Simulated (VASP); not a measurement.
# YN (Fm-3m) in VASP: notebook, part 2 of 2

VASP 6.6.1. The steps go on from the part before.

## Step 4: G0W0 quasiparticle levels, PBE

File POSCAR:

```
YN
1.0
    0.0000000000      2.4385000000      2.4385000000
    2.4385000000      0.0000000000      2.4385000000
    2.4385000000      2.4385000000      0.0000000000
Y N
1 1
Direct
    0.0000000000      0.0000000000      0.0000000000
    0.5000000000      0.5000000000      0.5000000000
```

File INCAR.step1:

```
ALGO = Normal
EDIFF = 1E-8
ENCUT = 450
GGA = PE
ISMEAR = 0
LASPH = T
LCHARG = F
LREAL = F
LWAVE = T
NELM = 60
PREC = Accurate
SIGMA = 0.01
```

File INCAR.step2:

```
ALGO = Exact
EDIFF = 1E-8
ENCUT = 450
GGA = PE
ISMEAR = 0
ISTART = 1
LASPH = T
LCHARG = F
LOPTICS = T
LREAL = F
LWAVE = T
NBANDS = 25
NELM = 1
PREC = Accurate
SIGMA = 0.01
```

File INCAR.step3:

```
ALGO = EVGW0
EDIFF = 1E-8
ENCUT = 450
ENCUTGW = 50
GGA = PE
ISMEAR = 0
ISTART = 1
LASPH = T
LCHARG = F
LREAL = F
LWAVE = F
NBANDS = 25
NBANDSGW = 16
NELMGW = 1
NOMEGA = 48
PREC = Accurate
PRECFOCK = Fast
SIGMA = 0.01
```

File KPOINTS:

```
k-points
0
Gamma
  3 3 3
```

Potentials or basis: VASP PAW PBE potentials, release 64 (Y_sv_GW, N_GW).

Started as:

```
$ cat potpaw_PBE.64/Y_sv_GW/POTCAR potpaw_PBE.64/N_GW/POTCAR > POTCAR
$ cp INCAR.step1 INCAR
$ mpirun -np 1 vasp_std > vasp.out
$ cp INCAR.step2 INCAR
$ mpirun -np 1 vasp_std > vasp.out
$ cp INCAR.step3 INCAR
$ mpirun -np 1 vasp_std > vasp.out
```

OUTCAR:

```text
EDIFF = 1E-8
   ENCUT = 450
   ENCUTGW = 50
   GGA = PE
   ISMEAR = 0
   ISTART = 1
   LASPH = T
   LREAL = F
   NELMGW = 1
   PREC = Accurate
   PRECFOCK = Fast

 Found      4 irreducible k-points:

 Following reciprocal coordinates:
            Coordinates               Weight
  0.000000  0.000000  0.000000      1.000000
  0.333333  0.000000  0.000000      8.000000
  0.333333  0.333333  0.000000      6.000000
 -0.333333  0.333333  0.000000     12.000000
   k-points           NKPTS =      4   k-points in BZ     NKDIM =     27   number of bands    NBANDS=     25
   number of dos      NEDOS =    301   number of ions     NIONS =      2
[... 60 lines left out ...]
   NELMHF              =     1    number of iterations in the inner HF iteration
   NKREDLFX            =     1    NKREDLFY  =   1   NKREDLFZ  =   1
 non-spin polarized calculation
 Gauss-broadening in eV      SIGMA  =   0.01
  energy-cutoff  :      450.00
  volume of cell :       29.00
 maximum number of plane-waves:       634
  NGX = 14; NGY = 14; NGZ = 14
   NGX = 11   NGY = 11   NGZ = 11
 maximum number of plane-waves:        26
 NGX is ok and might be reduce to    10

 QP shifts <psi_nk| G(iteration)W_0 |psi_nk>: iteration 1
 for sc-GW calculations column KS-energies equals QP-energies in previous step
 and V_xc(KS)=  KS-energies - (<T + V_ion + V_H > + <T+V_H+V_ion>^1  + <V_x>^1)

 k-point   1 :       0.0000    0.0000    0.0000
  band No.  KS-energies  QP-energies   sigma(KS)   V_xc(KS)     V^pw_x(r,r')   Z            occupation Imag(sigma)

      1     -33.1403     -34.9093     -21.9794     -19.2364     -31.8877       0.6449       2.0000       1.2984
      2     -12.7957     -13.8311     -19.6381     -18.2226     -25.4885       0.7315       2.0000       0.5371
      3     -12.7957     -13.8311     -19.6381     -18.2226     -25.4885       0.7315       2.0000       0.5371
      4     -12.7957     -13.8311     -19.6381     -18.2226     -25.4885       0.7315       2.0000       0.5371
      5      -5.0720      -5.8290     -17.0133     -15.8803     -25.0804       0.6681       2.0000       1.2131
      6       7.8537       8.3284     -15.8667     -16.5049     -20.0026       0.7439       2.0000       0.2571
[... 55 lines left out ...]
      2     -13.5386     -14.5551     -18.9755     -17.5697     -25.2671       0.7231       2.0000       0.7474
      3     -13.4134     -14.4708     -19.1292     -17.6667     -25.2020       0.7230       2.0000       0.6657
      4     -12.9876     -14.0400     -19.4998     -18.0557     -25.3788       0.7288       2.0000       0.5545
      5      -3.9481      -4.6350     -17.9398     -16.9502     -25.6596       0.6941       2.0000       1.0706
      6       5.0113       5.1020     -13.8243     -13.9479     -17.9221       0.7340       2.0000       0.3478
[... 8 lines left out ...]
     15      20.7814      22.3935     -11.0887     -13.1565      -5.7811       0.7796       0.0000      -0.8265
     16      20.8203      22.4392     -11.3724     -13.4698      -6.0424       0.7719       0.0000      -0.7795
```

Run time: 20 s. Hardware: 1 thread of AMD EPYC 9R14 (Zen 4), shared host; peak memory 0.15 GiB.

The run converged, but some of its settings lie outside the range that counts as converged, so its numbers aren't taken as properties of the crystal.

Results:

| Property | Result |
| --- | --- |
| Band gap on the k mesh, mean-field level | 0.52 eV, indirect (least direct gap 1.04 eV) |
| Quasiparticle gap | 0.83 eV |
| Least direct quasiparticle gap | 1.45 eV |

Caveat: the k mesh is coarse (spacing up to 0.74 Å⁻¹), so the values aren't converged; bands, screening cutoff and mesh are small and nothing is extrapolated, so the quasiparticle values aren't converged; an odd mesh through Γ misses points on the zone boundary, where band edges often lie.

## Step 5: G0W0 quasiparticle levels, PBE

POSCAR is that of step 4.

INCAR.step1 is that of step 4.

Changes to INCAR.step2 since step 4:

```diff
@@ -11,3 +11,3 @@
 LWAVE = T
-NBANDS = 25
+NBANDS = 42
 NELM = 1
```

Changes to INCAR.step3 since step 4:

```diff
@@ -3,3 +3,3 @@
 ENCUT = 450
-ENCUTGW = 50
+ENCUTGW = 75
 GGA = PE
@@ -11,3 +11,3 @@
 LWAVE = F
-NBANDS = 25
+NBANDS = 42
 NBANDSGW = 16
```

KPOINTS is that of step 4.

Potentials or basis: VASP PAW PBE potentials, release 64 (Y_sv_GW, N_GW).

Started as:

```
$ cat potpaw_PBE.64/Y_sv_GW/POTCAR potpaw_PBE.64/N_GW/POTCAR > POTCAR
$ cp INCAR.step1 INCAR
$ mpirun -np 1 vasp_std > vasp.out
$ cp INCAR.step2 INCAR
$ mpirun -np 1 vasp_std > vasp.out
$ cp INCAR.step3 INCAR
$ mpirun -np 1 vasp_std > vasp.out
```

OUTCAR:

```text
EDIFF = 1E-8
   ENCUT = 450
   ENCUTGW = 75
   GGA = PE
   ISMEAR = 0
   ISTART = 1
   LASPH = T
   LREAL = F
   NELMGW = 1
   PREC = Accurate
   PRECFOCK = Fast

 Found      4 irreducible k-points:

 Following reciprocal coordinates:
            Coordinates               Weight
  0.000000  0.000000  0.000000      1.000000
  0.333333  0.000000  0.000000      8.000000
  0.333333  0.333333  0.000000      6.000000
 -0.333333  0.333333  0.000000     12.000000
   k-points           NKPTS =      4   k-points in BZ     NKDIM =     27   number of bands    NBANDS=     42
   number of dos      NEDOS =    301   number of ions     NIONS =      2
   total plane-waves  NPLWV =  13824
   dimension x,y,z NGX =    24 NGY =   24 NGZ =   24
   dimension x,y,z NGXF=    48 NGYF=   48 NGZF=   48
   ions per type =               1   1
   NGX,Y,Z   is equivalent  to a cutoff of  11.57, 11.57, 11.57 a.u.
   NGXF,Y,Z  is equivalent  to a cutoff of  23.14, 23.14, 23.14 a.u.
 SYSTEM =  unknown system
   PREC   = accura    normal or accurate (medium, high low for compatibility)
   ISTART =      1    job   : 0-new  1-cont  2-samecut
   ICHARG =      0    charge: 1-file 2-atom 10-const
   ISPIN  =      1    spin polarized calculation?
   LNONCOLLINEAR =      F non collinear calculations
   LSORBIT =      F    spin-orbit coupling
[... 32 lines left out ...]
   NKREDX  =     1    reduce k-point grid by
   NKREDY  =     1    reduce k-point grid by
   NKREDZ  =     1    reduce k-point grid by
   AEXX    =    1.0000 exact exchange contribution
   HFSCREEN=    0.0000 screening length (either q_TF or 0.3 A-1)
   HFSCREENC=   0.0000 screening length for correlation (either q_TF or 0.3 A-1)
   ENCUTFOCK=  -1.0 apply spherical cutoff to Coloumb kernel
   IVDW    =     0    specifies the selected vdW correction
   LEPSILON=     F    determine dielectric tensor
   LRPA    =     F    only Hartree local field effects (RPA)
   LRPAFORCE           =     F    calculate RPA forces
   ENCUTGW             =  75.0    cutoff for response function in eV
   ENCUTGWSOFT         =  60.0    soft cutoff for Coulomb kernel in GW response function in eV
   ENCUTLF             =  -1.0    cutoff for local field effects
   NELMGW              =     1    number of iterations in solving QP/BSE equation
   NELMHF              =     1    number of iterations in the inner HF iteration
   NKREDLFX            =     1    NKREDLFY  =   1   NKREDLFZ  =   1
 non-spin polarized calculation
 Gauss-broadening in eV      SIGMA  =   0.01
  energy-cutoff  :      450.00
  volume of cell :       29.00
 maximum number of plane-waves:       634
  NGX = 14; NGY = 14; NGZ = 14
   NGX = 11   NGY = 11   NGZ = 11
 maximum number of plane-waves:        51
 NGX is ok and might be reduce to    10

 QP shifts <psi_nk| G(iteration)W_0 |psi_nk>: iteration 1
 for sc-GW calculations column KS-energies equals QP-energies in previous step
 and V_xc(KS)=  KS-energies - (<T + V_ion + V_H > + <T+V_H+V_ion>^1  + <V_x>^1)

 k-point   1 :       0.0000    0.0000    0.0000
  band No.  KS-energies  QP-energies   sigma(KS)   V_xc(KS)     V^pw_x(r,r')   Z            occupation Imag(sigma)

      1     -33.1403     -34.1945     -20.9105     -19.2364     -31.8877       0.6297       2.0000       1.3569
      2     -12.7957     -13.8540     -19.6751     -18.2226     -25.4885       0.7287       2.0000       0.5494
      3     -12.7957     -13.8540     -19.6751     -18.2226     -25.4885       0.7287       2.0000       0.5494
      4     -12.7957     -13.8540     -19.6751     -18.2226     -25.4885       0.7287       2.0000       0.5494
      5      -5.0720      -5.6880     -16.8181     -15.8803     -25.0804       0.6569       2.0000       1.1726
      6       7.8537       8.0546     -16.2333     -16.5049     -20.0026       0.7397       2.0000       0.2496
[... 55 lines left out ...]
      2     -13.5386     -14.5689     -19.0020     -17.5697     -25.2671       0.7194       2.0000       0.7471
      3     -13.4134     -14.4969     -19.1707     -17.6667     -25.2020       0.7204       2.0000       0.6721
      4     -12.9876     -14.0518     -19.5251     -18.0557     -25.3788       0.7243       2.0000       0.5662
      5      -3.9481      -4.5199     -17.7824     -16.9502     -25.6596       0.6871       2.0000       1.0472
      6       5.0113       4.8685     -14.1430     -13.9479     -17.9221       0.7319       2.0000       0.3421
[... 8 lines left out ...]
     15      20.7814      21.8760     -11.7400     -13.1565      -5.7811       0.7727       0.0000      -0.8278
     16      20.8203      21.9348     -12.0122     -13.4698      -6.0424       0.7646       0.0000      -0.7863
```

OUTCAR.step1:

```text
EDIFF = 1E-8
   ENCUT = 450
   GGA = PE
   ISMEAR = 0
   LASPH = T
[... 166 lines left out ...]
 -----------------------------------------------------------------------------------
      0.00000      0.00000      0.00000        -0.000000     -0.000000      0.000000
      2.43850      2.43850      2.43850         0.000000      0.000000     -0.000000
 -----------------------------------------------------------------------------------
    total drift:                                0.000000     -0.000000     -0.000000

  FREE ENERGIE OF THE ION-ELECTRON SYSTEM (eV)
  ---------------------------------------------------
  free  energy   TOTEN  =       -20.1566940511 eV

  energy  without entropy=      -20.1566940511  energy(sigma->0) =      -20.15669405
```

OUTCAR.step2:

```text
EDIFF = 1E-8
   ENCUT = 450
   GGA = PE
   ISMEAR = 0
[... 533 lines left out ...]
  --------------------------------------------------------------------------------------------------------------
     0.00000    68.32126    68.32126    68.32126     0.00000     0.00000    -0.00000
     1.13380  -160.51965  -160.51965  -160.51965     0.00000     0.00000    -0.00000
     2.26761    -5.74781    -5.74781    -5.74781     0.00000     0.00000    -0.00000
     3.40141     0.41214     0.41214     0.41214     0.00000     0.00000    -0.00000
     4.53522     6.21140     6.21140     6.21140     0.00000     0.00000    -0.00000
     5.66902     4.90772     4.90772     4.90772     0.00000     0.00000     0.00000
[... 92 lines left out ...]
   111.11281     0.93647     0.93647     0.93647     0.00000     0.00000     0.00000
   112.24661     0.93783     0.93783     0.93783     0.00000     0.00000     0.00000
```

Run time: 22 s. Hardware: 1 thread of AMD EPYC 9R14 (Zen 4), shared host; peak memory 0.15 GiB.

These settings aren't checked as converged: the numbers below hold their error.

What came out:

```
Band gap on the k mesh, mean-field level : 0.52 eV, indirect (least direct gap 1.04 eV)
Quasiparticle gap                        : 0.78 eV
Least direct quasiparticle gap           : 1.39 eV
```

Caveat: the k mesh is coarse (spacing up to 0.74 Å⁻¹), so the values aren't converged; bands, screening cutoff and mesh are small and nothing is extrapolated, so the quasiparticle values aren't converged; an odd mesh through Γ misses points on the zone boundary, where band edges often lie.
